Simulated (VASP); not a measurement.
# Native point defects of InSe, part 7 of 12

Aim: formation energies of the vacancies and antisites of InSe, in the two limits of its composition. The start is a cell from a database of measured crystal structures.

VASP 6.6.1, plane waves and PAW; the level of theory is named at each step.

So far. Step 6 (Reference Se): The run ended after 21 ionic steps, 0.127 eV below its first step, once forces and stress met EDIFFG = -0.02. Step 6 (Reference Se): Energy at zero smearing: -11.54989 eV.

The database entry behind the starting cell differs from later determinations by our own check (c about 1.7 % long), so it need not match the best structure at ambient conditions.

### Step 9. Relaxing the defect, 31 atoms, charge -1, defect In vacancy

This step: PBEsol; plane waves and PAW (In, Se) (VASP 6.6.1).

This cell carries charge -1, set by NELECT and balanced by a uniform background.

INCAR

```
SYSTEM = In15Se16
PREC = Normal
ENCUT = 300
EDIFF = 1E-05
NELM = 120
ISMEAR = 0
SIGMA = 0.05
LREAL = Auto
ALGO = Fast
GGA = PS
NELECT = 142
LORBIT = 11
LWAVE = True
LCHARG = .FALSE.
NCORE = 8
IBRION = 2
NSW = 50
ISIF = 2
EDIFFG = -0.03
POTIM = 0.4
MAXMIX = 40
ISYM = 0
```

POSCAR

```
In15Se16
1.0
    8.0572075968      0.0000000000      0.0000000000
   -4.0286037984      6.9777464624      0.0000000000
    0.0000000000      0.0000000000     17.0140360012
In Se
15 16
Direct
    0.3333333300      0.6666666700      0.8314070600
    0.8333333300      0.1666666700      0.8314070600
    0.8333333300      0.6666666700      0.8314070600
    0.1666666700      0.3333333300      0.3314070600
    0.1666666700      0.8333333300      0.3314070600
    0.6666666700      0.3333333300      0.3314070600
    0.6666666700      0.8333333300      0.3314070600
    0.3350890000      0.1722303400      0.6703680500
    0.3333333300      0.6666666700      0.6685929400
    0.8333333300      0.1666666700      0.6685929400
    0.8333333300      0.6666666700      0.6685929400
    0.1666666700      0.3333333300      0.1685929400
    0.1666666700      0.8333333300      0.1685929400
    0.6666666700      0.3333333300      0.1685929400
    0.6666666700      0.8333333300      0.1685929400
    0.3333333300      0.1666666700      0.4070062300
    0.3333333300      0.6666666700      0.4070062300
    0.8333333300      0.1666666700      0.4070062300
    0.8333333300      0.6666666700      0.4070062300
    0.1639075400      0.3279644800      0.9064527500
    0.1674545300      0.8345061700      0.9052743900
    0.6629725500      0.3341914200      0.9061832400
    0.6666666700      0.8333333300      0.9070062300
    0.3333333300      0.1666666700      0.0929937700
    0.3333333300      0.6666666700      0.0929937700
    0.8333333300      0.1666666700      0.0929937700
    0.8333333300      0.6666666700      0.0929937700
    0.1666666700      0.3333333300      0.5929937700
    0.1666666700      0.8333333300      0.5929937700
    0.6666666700      0.3333333300      0.5929937700
    0.6666666700      0.8333333300      0.5929937700
```

KPOINTS

```
Automatic mesh
0
Gamma
2 2 1
0 0 0
```

PAW data sets: In and Se (PBE family, release 64).

The run is started by

```
mpirun -np 8 vasp_std
```

The log of the run:

```text
[... set-up lines as in an earlier step ...]
 entering main loop
       N       E                     dE             d eps       ncg     rms          rms(c)
DAV:   1     0.611009586002E+03    0.61101E+03   -0.37217E+04   696   0.836E+02
DAV:   2    -0.463804408276E+02   -0.65739E+03   -0.63240E+03   858   0.170E+02
DAV:   3    -0.118030414454E+03   -0.71650E+02   -0.70874E+02   800   0.618E+01
DAV:   4    -0.120046256745E+03   -0.20158E+01   -0.19994E+01   856   0.109E+01
DAV:   5    -0.120102061763E+03   -0.55805E-01   -0.55634E-01   865   0.165E+00BRMIX: very serious problems
 the old and the new charge density differ
 old charge density:   141.00000 new  142.00000
    0.183E+01
RMM:   6    -0.115566940575E+03    0.45351E+01   -0.78856E+00   696   0.457E+00    0.113E+01
RMM:   7    -0.116216116695E+03   -0.64918E+00   -0.41220E+00   701   0.349E+00    0.670E+00
RMM:   8    -0.115096805539E+03    0.11193E+01   -0.16848E+00   725   0.226E+00    0.271E+00
RMM:   9    -0.115187075247E+03   -0.90270E-01   -0.11699E+00   722   0.156E+00    0.386E+00
RMM:  10    -0.114784891319E+03    0.40218E+00   -0.24594E-01   705   0.883E-01    0.808E-01
RMM:  11    -0.114776016685E+03    0.88746E-02   -0.57816E-02   717   0.419E-01    0.534E-01
RMM:  12    -0.114774509142E+03    0.15075E-02   -0.15998E-02   732   0.212E-01    0.318E-01
RMM:  13    -0.114773455965E+03    0.10532E-02   -0.33171E-03   735   0.102E-01    0.194E-01
RMM:  14    -0.114773428854E+03    0.27111E-04   -0.23546E-03   708   0.932E-02    0.535E-02
RMM:  15    -0.114773427169E+03    0.16850E-05   -0.73618E-04   745   0.472E-02    0.599E-02
RMM:  16    -0.114773384430E+03    0.42739E-04   -0.16995E-04   690   0.228E-02    0.320E-02
RMM:  17    -0.114773371548E+03    0.12883E-04   -0.96529E-05   603   0.165E-02    0.136E-02
RMM:  18    -0.114773378371E+03   -0.68229E-05   -0.21576E-05   436   0.857E-03
   1 F= -.11477338E+03 E0= -.11475916E+03  d E =-.114773E+03
 curvature:   0.00 expect dE= 0.000E+00 dE for cont linesearch  0.000E+00
 trial: gam= 0.00000 g(F)=  0.122E+00 g(S)=  0.000E+00 ort = 0.000E+00 (trialstep = 0.100E+01)
 search vector abs. value=  0.122E+00
 bond charge predicted
       N       E                     dE             d eps       ncg     rms          rms(c)
DAV:   1    -0.114867495325E+03   -0.94124E-01   -0.19078E+00   800   0.288E+00    0.835E-01
RMM:   2    -0.114874747312E+03   -0.72520E-02   -0.11139E-01   696   0.719E-01    0.359E-01
RMM:   3    -0.114875264539E+03   -0.51723E-03   -0.16039E-02   717   0.284E-01    0.228E-01
RMM:   4    -0.114876033985E+03   -0.76945E-03   -0.42000E-03   715   0.125E-01    0.275E-01
RMM:   5    -0.114874616913E+03    0.14171E-02   -0.10151E-03   692   0.654E-02    0.505E-02
RMM:   6    -0.114874760489E+03   -0.14358E-03   -0.33749E-04   725   0.354E-02    0.820E-02
RMM:   7    -0.114874642695E+03    0.11779E-03   -0.89384E-05   590   0.165E-02    0.117E-02
RMM:   8    -0.114874644498E+03   -0.18032E-05   -0.25995E-05   465   0.889E-03
   2 F= -.11487464E+03 E0= -.11485954E+03  d E =-.101266E+00
[... from here on, the cycles between the ionic steps are left out ...]
   3 F= -.11495011E+03 E0= -.11493506E+03  d E =-.176728E+00
   4 F= -.11499995E+03 E0= -.11498636E+03  d E =-.498416E-01
   5 F= -.11509717E+03 E0= -.11508818E+03  d E =-.147068E+00
   6 F= -.11500098E+03 E0= -.11499870E+03  d E =-.508689E-01
   7 F= -.11511348E+03 E0= -.11510606E+03  d E =-.163377E+00
   8 F= -.11514981E+03 E0= -.11514314E+03  d E =-.363224E-01
   9 F= -.11522161E+03 E0= -.11521723E+03  d E =-.108122E+00
  10 F= -.11518141E+03 E0= -.11518038E+03  d E =-.679227E-01
  11 F= -.11523661E+03 E0= -.11523372E+03  d E =-.123126E+00
  12 F= -.11525050E+03 E0= -.11524790E+03  d E =-.138949E-01
  13 F= -.11527181E+03 E0= -.11527016E+03  d E =-.352035E-01
  14 F= -.11528659E+03 E0= -.11528485E+03  d E =-.147767E-01
  15 F= -.11530668E+03 E0= -.11530479E+03  d E =-.348648E-01
  16 F= -.11531797E+03 E0= -.11531622E+03  d E =-.112934E-01
  17 F= -.11533086E+03 E0= -.11532938E+03  d E =-.241858E-01
  18 F= -.11533180E+03 E0= -.11533040E+03  d E =-.251207E-01
  19 F= -.11534416E+03 E0= -.11534347E+03  d E =-.123583E-01
  20 F= -.11536307E+03 E0= -.11536280E+03  d E =-.312668E-01
  21 F= -.11537927E+03 E0= -.11537909E+03  d E =-.162059E-01
  22 F= -.11538671E+03 E0= -.11538660E+03  d E =-.236405E-01
  23 F= -.11539679E+03 E0= -.11539666E+03  d E =-.100836E-01
  24 F= -.11541971E+03 E0= -.11541951E+03  d E =-.330059E-01
  25 F= -.11542446E+03 E0= -.11542396E+03  d E =-.377512E-01
  26 F= -.11543018E+03 E0= -.11542986E+03  d E =-.434774E-01
  27 F= -.11544566E+03 E0= -.11544532E+03  d E =-.154817E-01
  28 F= -.11548864E+03 E0= -.11548826E+03  d E =-.584578E-01
  29 F= -.11553882E+03 E0= -.11553838E+03  d E =-.108634E+00
  30 F= -.11560029E+03 E0= -.11560011E+03  d E =-.614723E-01
  31 F= -.11565064E+03 E0= -.11565062E+03  d E =-.111820E+00
  32 F= -.11573207E+03 E0= -.11573204E+03  d E =-.814350E-01
  33 F= -.11578757E+03 E0= -.11578749E+03  d E =-.136929E+00
  34 F= -.11587370E+03 E0= -.11587370E+03  d E =-.861386E-01
  35 F= -.11589779E+03 E0= -.11589779E+03  d E =-.110221E+00
  36 F= -.11594875E+03 E0= -.11594875E+03  d E =-.509623E-01
  37 F= -.11595585E+03 E0= -.11595584E+03  d E =-.580602E-01
  38 F= -.11597173E+03 E0= -.11597172E+03  d E =-.158814E-01
  39 F= -.11597911E+03 E0= -.11597909E+03  d E =-.232655E-01
  40 F= -.11599079E+03 E0= -.11599076E+03  d E =-.116734E-01
  41 F= -.11599428E+03 E0= -.11599424E+03  d E =-.151642E-01
  42 F= -.11599625E+03 E0= -.11599619E+03  d E =-.197483E-02
  43 F= -.11599625E+03 E0= -.11599619E+03  d E =-.196945E-02
  44 F= -.11599753E+03 E0= -.11599747E+03  d E =-.128121E-02
  45 F= -.11599779E+03 E0= -.11599774E+03  d E =-.154205E-02
 curvature:  -3.69 expect dE=-0.169E-02 dE for cont linesearch -0.476E-06
 trial: gam= 0.61881 g(F)=  0.457E-03 g(S)=  0.000E+00 ort = 0.124E-04 (trialstep = 0.299E+01)
 search vector abs. value=  0.929E-03
 bond charge predicted
       N       E                     dE             d eps       ncg     rms          rms(c)
DAV:   1    -0.115997606669E+03    0.18130E-03   -0.17553E-01   696   0.975E-01    0.174E-01
RMM:   2    -0.115998485553E+03   -0.87888E-03   -0.10287E-02   696   0.238E-01    0.523E-02
RMM:   3    -0.115998608853E+03   -0.12330E-03   -0.14042E-03   716   0.933E-02    0.432E-02
RMM:   4    -0.115998615727E+03   -0.68736E-05   -0.27381E-04   725   0.360E-02    0.295E-02
RMM:   5    -0.115998611519E+03    0.42082E-05   -0.81747E-05   613   0.187E-02
  46 F= -.11599861E+03 E0= -.11599855E+03  d E =-.823400E-03
 trial-energy change:   -0.000823  1 .order   -0.000797   -0.001390   -0.000204
 step:   3.5054(harm=  3.5054)  dis= 0.00654  next Energy=  -115.998603 (dE=-0.815E-03)
 reached required accuracy - stopping structural energy minimisation
 writing wavefunctions
```

Run time: 5.5 min. Hardware: 8 MPI ranks of AMD EPYC 7R43, shared host; peak memory 0.96 GiB; 44 min of CPU time.

From OUTCAR (step 9):

```text
NELECT = 142

 ion  position               nearest neighbor table
   1  0.333  0.667  0.831-  21 2.65  23 2.66  20 2.69   9 2.77
   2  0.833  0.167  0.831-  20 2.64  23 2.66  22 2.68  10 2.77
   3  0.833  0.667  0.831-  22 2.65  21 2.65  23 2.66  11 2.77
   4  0.167  0.333  0.331-  16 2.66  18 2.66  17 2.66  12 2.77
   5  0.167  0.833  0.331-  17 2.66  19 2.66  16 2.66  13 2.77
   6  0.667  0.333  0.331-  18 2.66  16 2.66  19 2.66  14 2.77
   7  0.667  0.833  0.331-  19 2.66  17 2.66  18 2.66  15 2.77
   8  0.335  0.172  0.670-  28 2.65  30 2.66  29 2.71   9 3.99  11 4.00  10 4.02
   9  0.333  0.667  0.669-  29 2.66  31 2.66  28 2.66   1 2.77   8 3.99
  10  0.833  0.167  0.669-  30 2.66  28 2.66  31 2.66   2 2.77   8 4.02
  11  0.833  0.667  0.669-  31 2.66  29 2.66  30 2.66   3 2.77   8 4.00
  12  0.167  0.333  0.169-  24 2.66  26 2.66  25 2.66   4 2.77
  13  0.167  0.833  0.169-  25 2.66  27 2.66  24 2.66   5 2.77
  14  0.667  0.333  0.169-  26 2.66  24 2.66  27 2.66   6 2.77
  15  0.667  0.833  0.169-  27 2.66  25 2.66  26 2.66   7 2.77
  16  0.333  0.167  0.407-   4 2.66   6 2.66   5 2.66
  17  0.333  0.667  0.407-   5 2.66   7 2.66   4 2.66
  18  0.833  0.167  0.407-   6 2.66   4 2.66   7 2.66
  19  0.833  0.667  0.407-   7 2.66   5 2.66   6 2.66
  20  0.164  0.328  0.906-   2 2.64   1 2.69
  21  0.167  0.835  0.905-   1 2.65   3 2.65
  22  0.663  0.334  0.906-   3 2.65   2 2.68
  23  0.667  0.833  0.907-   3 2.66   1 2.66   2 2.66
  24  0.333  0.167  0.093-  12 2.66  14 2.66  13 2.66
  25  0.333  0.667  0.093-  13 2.66  15 2.66  12 2.66
[...]
30  0.667  0.333  0.593-  10 2.66  11 2.66   8 2.66
  31  0.667  0.833  0.593-  11 2.66   9 2.66  10 2.66

 E-fermi :   2.5612

 k-point     1 :       0.0000    0.0000    0.0000
  band No.  band energies     occupation
    ...
     67       1.8676      2.00000
     68       1.8749      2.00000
     69       1.9423      2.00000
     70       2.0074      2.00000
     71       2.0877      2.00000
     72       2.6706      0.00199
     73       3.1938      0.00000
     74       3.3049      0.00000
     75       3.3082      0.00000
     76       3.3498      0.00000
    ...

  Total        5.3194311      5.3348075      4.1145473     -0.0243684      0.0403512      0.0249244
  in kB        8.9098150      8.9355697      6.8916872     -0.0408160      0.0675864      0.0417472
  external PRESSURE =       8.2456906 kB  Pullay stress =       0.0000000 kB

 POSITION                                       TOTAL-FORCE (eV/Angst)
 -----------------------------------------------------------------------------------
      0.06200      4.68404     14.16784         0.007070     -0.001406      0.014754
      6.02916      1.00651     14.08096         0.008675      0.004293      0.005740
      3.90640      4.69944     14.11082        -0.002075      0.000530      0.003262
      0.01453      2.31689      5.55625        -0.001112      0.001046     -0.000439
     -2.01507      5.83339      5.55267         0.000240     -0.000924     -0.004233
      4.01321      2.31811      5.56591        -0.000324      0.001673     -0.010213
      2.01497      5.81532      5.55382        -0.012219     -0.006201     -0.006410
      2.00128      1.16416     12.76807         0.005723      0.004743      0.001354
      0.14027      4.74117     11.43989        -0.000596     -0.005491     -0.017100
      6.05110      1.07580     11.35039         0.001005     -0.003288      0.003331
      3.93760      4.72718     11.38022         0.010570     -0.003664      0.008814
      0.01735      2.31801      2.77696        -0.006760      0.003940     -0.005069
     -2.01430      5.83318      2.77320        -0.000373     -0.002990     -0.000939
      4.01345      2.31892      2.78466         0.003433      0.001195      0.009754
      2.01376      5.81459      2.76454        -0.001420     -0.000080      0.008564
      2.01221      1.16122      6.88441        -0.004582      0.000497     -0.005699
     -0.00417      4.65126      6.83447        -0.005033     -0.004317      0.005921
      6.04427      1.16579      6.83936         0.003333      0.007071      0.009236
      4.03275      4.65325      6.83900         0.004333      0.001299      0.008247
      0.22461      2.14437     14.88746         0.010125     -0.003561     -0.011459
     -2.04762      6.07125     14.92997         0.002177      0.011339     -0.015187
      3.74091      2.14389     14.81953        -0.013525     -0.009321      0.000773
      2.00142      5.80177     15.64008        -0.003958      0.007056      0.009969
      2.01769      1.16575      1.45396        -0.003877      0.001460      0.008812
[...]
-----------------------------------------------------------------------------------
    total drift:                                0.000590     -0.030520      0.021336

  FREE ENERGIE OF THE ION-ELECTRON SYSTEM (eV)
  ---------------------------------------------------
  free  energy   TOTEN  =      -115.9986115186 eV

  energy  without entropy=     -115.9984881770  energy(sigma->0) =     -115.99854985

[... 6 parts as in an earlier step ...]

[... 6 further parts left out ...]
```

Step by step (22 of 46):

```tsv
step	energy less that of the first step (eV)	largest force (eV/Å)
1	0.0000	0.7836
3	-0.1767	0.4922
5	-0.3238	0.3608
7	-0.3401	0.5611
10	-0.4080	0.5204
12	-0.4771	0.2449
14	-0.5132	0.2511
16	-0.5446	0.1519
18	-0.5584	0.2536
20	-0.5897	0.2170
22	-0.6133	0.2379
25	-0.6511	0.3978
27	-0.6723	0.3107
29	-0.7654	0.4538
31	-0.8773	0.5047
33	-1.0142	0.4501
35	-1.1244	0.3837
37	-1.1825	0.1950
40	-1.2174	0.1153
42	-1.2229	0.0504
44	-1.2241	0.0367
46	-1.2252	0.0191
```

The atoms that moved most (Å):

```tsv
atom	dx	dy	dz	length
In8	-0.005	-0.038	1.362	1.363
Se29	0.028	0.342	0.612	0.702
Se22	-0.254	-0.188	-0.598	0.677
Se28	0.291	-0.119	0.580	0.659
Se20	0.225	-0.144	-0.535	0.598
Se30	-0.227	-0.110	0.498	0.558
Se21	-0.035	0.248	-0.472	0.535
Se31	0.006	0.011	-0.228	0.229
```

Final coordinates:

```
In Se
1.0
     8.05721    0.00000    0.00000
    -4.02860    6.97775    0.00000
     0.00000    0.00000   17.01404
In Se
15 16
Direct
  0.34334 0.67128 0.83271
  0.82042 0.14425 0.82761
  0.82158 0.67349 0.82936
  0.16782 0.33204 0.32657
  0.16790 0.83600 0.32636
  0.66420 0.33222 0.32714
  0.66679 0.83341 0.32643
  0.33180 0.16684 0.75044
  0.35714 0.67947 0.67238
  0.82811 0.15418 0.66712
  0.82744 0.67747 0.66887
  0.16825 0.33220 0.16322
  0.16798 0.83597 0.16299
  0.66428 0.33233 0.16367
  0.66659 0.83330 0.16249
  0.33295 0.16642 0.40463
  0.33277 0.66658 0.40170
  0.83371 0.16707 0.40198
  0.83395 0.66687 0.40196
  0.18153 0.30732 0.87501
  0.18091 0.87009 0.87751
  0.61792 0.30725 0.87102
  0.66413 0.83147 0.91925
  0.33395 0.16707 0.08546
  0.33203 0.66603 0.08769
  0.83392 0.16824 0.08798
  0.83378 0.66577 0.08782
  0.19421 0.31624 0.62706
  0.19456 0.88228 0.62898
  0.63064 0.31760 0.62228
  0.66814 0.83484 0.57958
```

Numbers from this step:

| Item | Value |
| --- | --- |
| electronic cycles | 381 |
| electrons | 142 |
| free energy (TOTEN) | -115.9986 eV |
| energy at zero smearing | -115.9985 eV |
| Fermi energy | 2.561 eV |

The run ended after 46 ionic steps, 1.225 eV below its first step, once the forces on the free atoms met EDIFFG = -0.03.

The 4 first neighbours (In and Se) lie 2.69 Å from the site on average (2.66 to 2.77) in the perfect crystal and 1.97 Å on average after the relaxation (-26.8 %, spread from 1.28 to 2.25 Å).

[end of part 7 of 12]

[Lines on the potential files, build, host, timing and source positions are cut from VASP's logs without a mark.]

[Logs are printed without paths, hosts, clocks, repeated set-up lines and the standing remarks that a program may print on its own settings, such as how far it seeks lower states.]

[Hosts, paths, dates, database ids (printed as entryN), source tags and the programs' standing remarks are cut or masked in the printed files.]

[In band tables of VASP the shares of atoms and orbitals are scaled to a sum of 1 inside the atoms' spheres.]

[Runs that stopped without an error message from VASP are left out.]
